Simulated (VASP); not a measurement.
# Rb3Ba (I4/mmm) in VASP: optical spectrum with PBEsol+rVV10

Aim: the optical spectrum of Rb3Ba with PBEsol+rVV10.

Program: VASP 6.6.1. These are calculated values, not measurements. Logs are shortened: lines on timing, memory, paths and dates and some standing lists are left out, and cuts for length are marked.

### 1 The undisturbed crystal

It takes space group I4/mmm (No. 139, tetragonal). The conventional cell has a = 6.743 Å, b = 6.743 Å, c = 14.743 Å, α = 90.00°, β = 90.00°, γ = 90.00°.

The cell comes from a database or a generator and needn't be the stable form of this composition.

### 2 Optical spectrum, PBEsol+rVV10 (atoms moved at random, drawn with an rms of 0.15 Å)

The input, INCAR:

```
ALGO = Normal ; BMIX = 3.0
BPARAM = 20.0 ; CPARAM = 0.0093
CSHIFT = 0.05 ; EDIFF = 1E-6
ENCUT = 520 ; GGA = PS
ISIF = 2 ; ISMEAR = 0
IVDW_NL = 2 ; LASPH = True
LCHARG = False ; LOPTICS = True
LREAL = False ; LUSE_VDW = True
LWAVE = False ; NBANDS = 42
NEDOS = 2000 ; NELM = 100
PREC = Accurate ; SIGMA = 0.1
```

The input, KPOINTS:

```
k-points
0
Gamma
  2 2 2
```

The input, POSCAR:

```
Rb3Ba
1.0
   -3.3714590000      3.3714590000      7.3713480000
    3.3714590000     -3.3714590000      7.3713480000
    3.3714590000      3.3714590000     -7.3713480000
Ba Rb
1 3
Cartesian
   -0.0444864015     -0.0127340006     -0.1467856527
    0.0527228758      0.0992557530      7.3359655296
    3.4958354940     -0.0929747248      3.6309564838
    0.1176369474      3.3946748667      3.6403402098
```

Potentials or basis: VASP PAW PBE potentials, release 64 (Ba_sv, Rb_sv).

Command:

```console
> cat potpaw_PBE.64/Ba_sv/POTCAR potpaw_PBE.64/Rb_sv/POTCAR > POTCAR
> mpirun -np 1 vasp_std > vasp.out
```

OUTCAR:

```text
BPARAM = 20.0
   EDIFF = 1E-6
   ENCUT = 520
   GGA = PS
   ISIF = 2
   ISMEAR = 0
   IVDW_NL = 2
   LASPH = True
   LREAL = False
   NELM = 100
   PREC = Accurate

 ion  position               nearest neighbor table
   1  0.988  0.983  0.992-   2 4.62   2 4.76   2 4.78   4 4.81   3 4.88   2 4.92   3 4.95   3 4.99
                             4 5.03   4 5.05   4 5.10   3 5.18
   2  0.512  0.505  0.023-   1 4.62   1 4.76   1 4.78   3 4.85   1 4.92   4 4.94   4 4.95   3 4.97
                             4 5.03   4 5.05   3 5.06   3 5.11
   3  0.233  0.765  0.505-   4 4.68   4 4.69   4 4.85   2 4.85   4 4.86   1 4.88   1 4.95   2 4.97
                             1 4.99   2 5.06   2 5.11   1 5.18
   4  0.750  0.264  0.521-   3 4.68   3 4.69   1 4.81   3 4.85   3 4.86   2 4.94   2 4.95   2 5.03
                             1 5.03   1 5.05   2 5.05   1 5.10

  LATTYP: Found a body centered tetragonal cell.
 ALAT       =     6.7429180000
 C/A-ratio  =     2.1863970465

  Lattice vectors:

 A1 = (  -3.3714590000,   3.3714590000,   7.3713480000)
 A2 = (   3.3714590000,  -3.3714590000,   7.3713480000)
 A3 = (   3.3714590000,   3.3714590000,  -7.3713480000)

Analysis of symmetry for initial positions (statically):
=====================================================================
 Subroutine PRICEL returns:
 Original cell was already a primitive cell.

 Routine SETGRP: Setting up the symmetry group for a
 body centered tetragonal supercell.

 Subroutine GETGRP returns: Found  1 space group operations
 (whereof  1 operations were pure point group operations)
 out of a pool of 16 trial point group operations.

The static configuration has the point symmetry C_1 .

Analysis of symmetry for dynamics (positions and initial velocities):
=====================================================================
 Subroutine PRICEL returns:
 Original cell was already a primitive cell.

 Routine SETGRP: Setting up the symmetry group for a
 body centered tetragonal supercell.

 Subroutine GETGRP returns: Found  1 space group operations
 (whereof  1 operations were pure point group operations)
 out of a pool of 16 trial point group operations.

The dynamic configuration has the point symmetry C_1 .

 Subroutine INISYM returns: Found  1 space group operations
 (whereof  1 operations are pure point group operations),
 and found     1 'primitive' translations

----------------------------------------------------------------------------------------

                                     Primitive cell

  volume of cell :     335.1527

  direct lattice vectors                    reciprocal lattice vectors
    -3.371459000  3.371459000  7.371348000     0.000000000  0.148303746  0.067830199
     3.371459000 -3.371459000  7.371348000     0.148303746  0.000000000  0.067830199
     3.371459000  3.371459000 -7.371348000     0.148303746  0.148303746  0.000000000

  length of vectors
     8.778965937  8.778965937  8.778965937     0.163079542  0.163079542  0.209733169

  position of ions in fractional coordinates (direct lattice)
     0.988155000  0.983446000  0.991514000
     0.512320000  0.505419000  0.022539000
     0.232500000  0.764734000  0.504657000
     0.750368000  0.264371000  0.520889000

  ion indices of the primitive-cell ions
   primitive index   ion index
                 1           1
                 2           2
[... 80 lines left out ...]
  Thomas-Fermi vector in A             =   1.889664
   LORBIT       =      0    0 simple, 1 ext, 2 COOP (PROOUT), +10 PAW based schemes
   GGA     = PS    functional components
   LHFCALC =     F    Hartree Fock is set to
   AEXX    =    0.0000 exact exchange contribution
   IVDW_NL    =     2    kernel type
   BPARAM     =20.0000
   IVDW    =     0    specifies the selected vdW correction
   LEPSILON=     F    determine dielectric tensor
   LRPA    =     F    only Hartree local field effects (RPA)
 non-spin polarized calculation
 Gauss-broadening in eV      SIGMA  =   0.10
  energy-cutoff  :      520.00
  volume of cell :      335.15
 maximum number of plane-waves:      9044
 NGX is ok and might be reduce to    70
   NGX = 33   NGY = 33   NGZ = 33

 number of electron      37.0000000 magnetization

 Free energy of the ion-electron system (eV)
  ---------------------------------------------------
  ext. energy  EPLUGINS =         0.00000000
  ---------------------------------------------------
  free energy    TOTEN  =        -4.16612871 eV

  energy without entropy =       -4.14262161  energy(sigma->0) =       -4.15437516

 E-fermi :   0.2038     XC(G=0):  -5.9823

 val. band max:        0.0228403861   @ k =   0.0000   0.0000   0.5000
 cond. band min:       0.2102187129   @ k =   0.0000   0.0000   0.0000
 fundamental gap:      0.1873783268
 Fermi energy:         0.2037825856

 k-point     1 :       0.0000    0.0000    0.0000
  band No.  band energies     occupation
      1     -29.7618      2.00000
      2     -28.3184      2.00000
      3     -28.3123      2.00000
      4     -28.2070      2.00000
      5     -14.8724      2.00000
      6     -14.8577      2.00000
[... 253 lines left out ...]
     29       3.5047      0.00000
     30       3.5309      0.00000
 [bands above 30 left out]

------------------------ aborting loop because EDIFF is reached ----------------------------------------

  FORCE on cell =-STRESS in cart. coord.  units (eV):
  Direction    XX          YY          ZZ          XY          YZ          ZX
  --------------------------------------------------------------------------------------
  -------------------------------------------------------------------------------------
  Total       -0.1936559     -0.2106344     -1.9005589      0.0234879     -0.0185793      0.0104749
  in kB       -0.9257607     -1.0069253     -9.0855087      0.1122827     -0.0888173      0.0500746
  external PRESSURE =      -3.6727316 kB  Pullay stress =       0.0000000 kB

 VOLUME and BASIS-vectors are now :
 -----------------------------------------------------------------------------
  energy-cutoff  :      520.00
  volume of cell :      335.15
      direct lattice vectors                 reciprocal lattice vectors
    -3.371459000  3.371459000  7.371348000     0.000000000  0.148303746  0.067830199
     3.371459000 -3.371459000  7.371348000     0.148303746  0.000000000  0.067830199
     3.371459000  3.371459000 -7.371348000     0.148303746  0.148303746  0.000000000

 POSITION                                       TOTAL-FORCE (eV/Angst)
 -----------------------------------------------------------------------------------
      3.32697      3.35872      7.22456         0.089818      0.041953      0.054147
      0.05272      0.09926      7.33597        -0.032157     -0.074995     -0.010550
      3.49584     -0.09297      3.63096        -0.027253      0.061315     -0.015747
      0.11764      3.39467      3.64034        -0.030407     -0.028272     -0.027851
 -----------------------------------------------------------------------------------
    total drift:                               -0.000128     -0.000036      0.000080

  FREE ENERGIE OF THE ION-ELECTRON SYSTEM (eV)
  ---------------------------------------------------
  free  energy   TOTEN  =        -4.1661287112 eV

  energy  without entropy=       -4.1426216055  energy(sigma->0) =       -4.15437516

 electrical conductivity sigma (Mega S m-1) (frequency dependency in vasprun.xml)
  --------------------------------------------------------------------------------------
       0.000      -0.000      -0.000
      -0.000       0.000       0.000
      -0.000       0.000       0.000

  frequency dependent IMAGINARY DIELECTRIC FUNCTION (independent particle, no local field effects) density-density
     E(ev)      X         Y         Z        XY        YZ        ZX
  --------------------------------------------------------------------------------------------------------------
     0.00000     0.00000     0.00000     0.00000     0.00000     0.00000     0.00000
     0.43594     6.61960     6.82550    21.18058    -0.03729    -0.48567    -0.13133
     0.87188    40.15820    40.07543    39.99249     0.16839    -0.43630     0.06229
     1.30782     2.93455     2.93504    11.00551     0.02082     0.29913     0.00303
     1.74376     3.76809     3.85404     1.50497    -0.01774     0.03077    -0.00060
     2.17970     3.20670     3.15941     2.17921     0.00278    -0.09871     0.01860
[... 92 lines left out ...]
    42.72215     0.00014     0.00014     0.00015     0.00005    -0.00001    -0.00000
    43.15809     0.00013     0.00013     0.00014     0.00005    -0.00001    -0.00000

  frequency dependent      REAL DIELECTRIC FUNCTION (independent particle, no local field effects) density-density
     E(ev)        X           Y           Z          XY          YZ          ZX
  --------------------------------------------------------------------------------------------------------------
     0.00000    21.08908    21.31004    37.42629    -0.19361     0.13539    -0.13785
     0.43594    10.14063     9.99813    -0.00514    -0.05491    -0.02068     0.14991
     0.87188    10.55286    10.60108    13.19295     0.33224    -0.35854    -0.22836
     1.30782    -7.49427    -7.49622   -10.04766     0.00040     0.00741     0.01762
     1.74376    -0.94577    -1.04682    -5.09217    -0.03646     0.01909     0.00794
     2.17970    -1.22276    -1.19115    -1.80009     0.02830     0.05115     0.04311
[... 92 lines left out ...]
    42.72215     0.95009     0.94969     0.94603     0.00005     0.00013     0.00002
    43.15809     0.95125     0.95085     0.94728     0.00005     0.00012     0.00002

  frequency dependent IMAGINARY DIELECTRIC FUNCTION (independent particle, no local field effects) current-current
     E(ev)      X         Y         Z        XY        YZ        ZX
  --------------------------------------------------------------------------------------------------------------
     0.00000    94.08798    94.57649   204.60614    -0.09862     0.52778    -0.92651
     0.43594     7.55968     7.68935    16.33705    -0.05103    -0.40499    -0.06458
     0.87188    41.83091    41.76481    42.33890     0.25402    -0.53280    -0.00205
     1.30782     2.12367     2.12348     9.95918     0.01929     0.28456     0.00385
     1.74376     3.71099     3.78062     1.12771    -0.02221     0.03462     0.00018
     2.17970     3.13585     3.09092     2.09823     0.00574    -0.09411     0.02247
[... 92 lines left out ...]
    42.72215     0.00002     0.00002     0.00002     0.00005    -0.00001    -0.00000
    43.15809     0.00002     0.00002     0.00002     0.00005    -0.00001    -0.00000

  frequency dependent      REAL DIELECTRIC FUNCTION (independent particle, no local field effects) current-current
     E(ev)        X           Y           Z          XY          YZ          ZX
  --------------------------------------------------------------------------------------------------------------
     0.00000    18.80498    18.91712    39.02803    -0.12404    -0.12380    -0.18171
     0.43594     9.20879     9.00150    -4.51802    -0.05173     0.19207     0.18231
     0.87188     2.61252     2.67657     6.09136     0.27030    -0.27415    -0.24314
     1.30782    -7.47470    -7.47639   -11.13843    -0.00402    -0.03348     0.01683
     1.74376    -1.20760    -1.31751    -5.10922    -0.03554     0.01608     0.00743
     2.17970    -1.44458    -1.40693    -1.93909     0.02816     0.06102     0.04213
[... 92 lines left out ...]
    42.72215     0.95008     0.94968     0.94598     0.00005     0.00013     0.00002
    43.15809     0.95124     0.95085     0.94723     0.00005     0.00012     0.00002
```

Run time: 16 min. Hardware: 1 thread of Intel Xeon Platinum 8259CL at 2.50GHz (Skylake/Cascade Lake), shared host; peak memory 1.8 GiB.

These settings aren't checked as converged (typed here: BMIX = 3; k = 2 × 2 × 2): the numbers below hold their error.

Results:

```yaml
Free_energy: -4.1661 eV
Pressure: -0.4 GPa
Largest_force: 0.113 eV/Å
Band_gap_on_the_k_mesh: none (metal or under the smearing width)
```

Caveat: the k mesh is coarse (spacing up to 0.66 Å⁻¹), so the values aren't converged; spectra need much finer meshes, so this one isn't converged; independent-particle spectra lack excitons; the intraband (Drude) part of a metal's response may be missing; the PAW data sets were made with another functional, which shifts forces and pressure a little; pairwise dispersion overbinds metals, which lowers pressure and volume.

### 3 For comparison

An earlier run on the cell as given: functional PBE; potentials or basis VASP PAW PBE potentials, release 64 (Ba_sv, Rb_sv); cutoff 520 eV; k mesh 6 × 6 × 6; occupations fermi-dirac, width 0.05 eV; no spin polarisation.

- Pressure: 0.0 GPa
- Band gap on the k mesh: none (metal or under the smearing width)
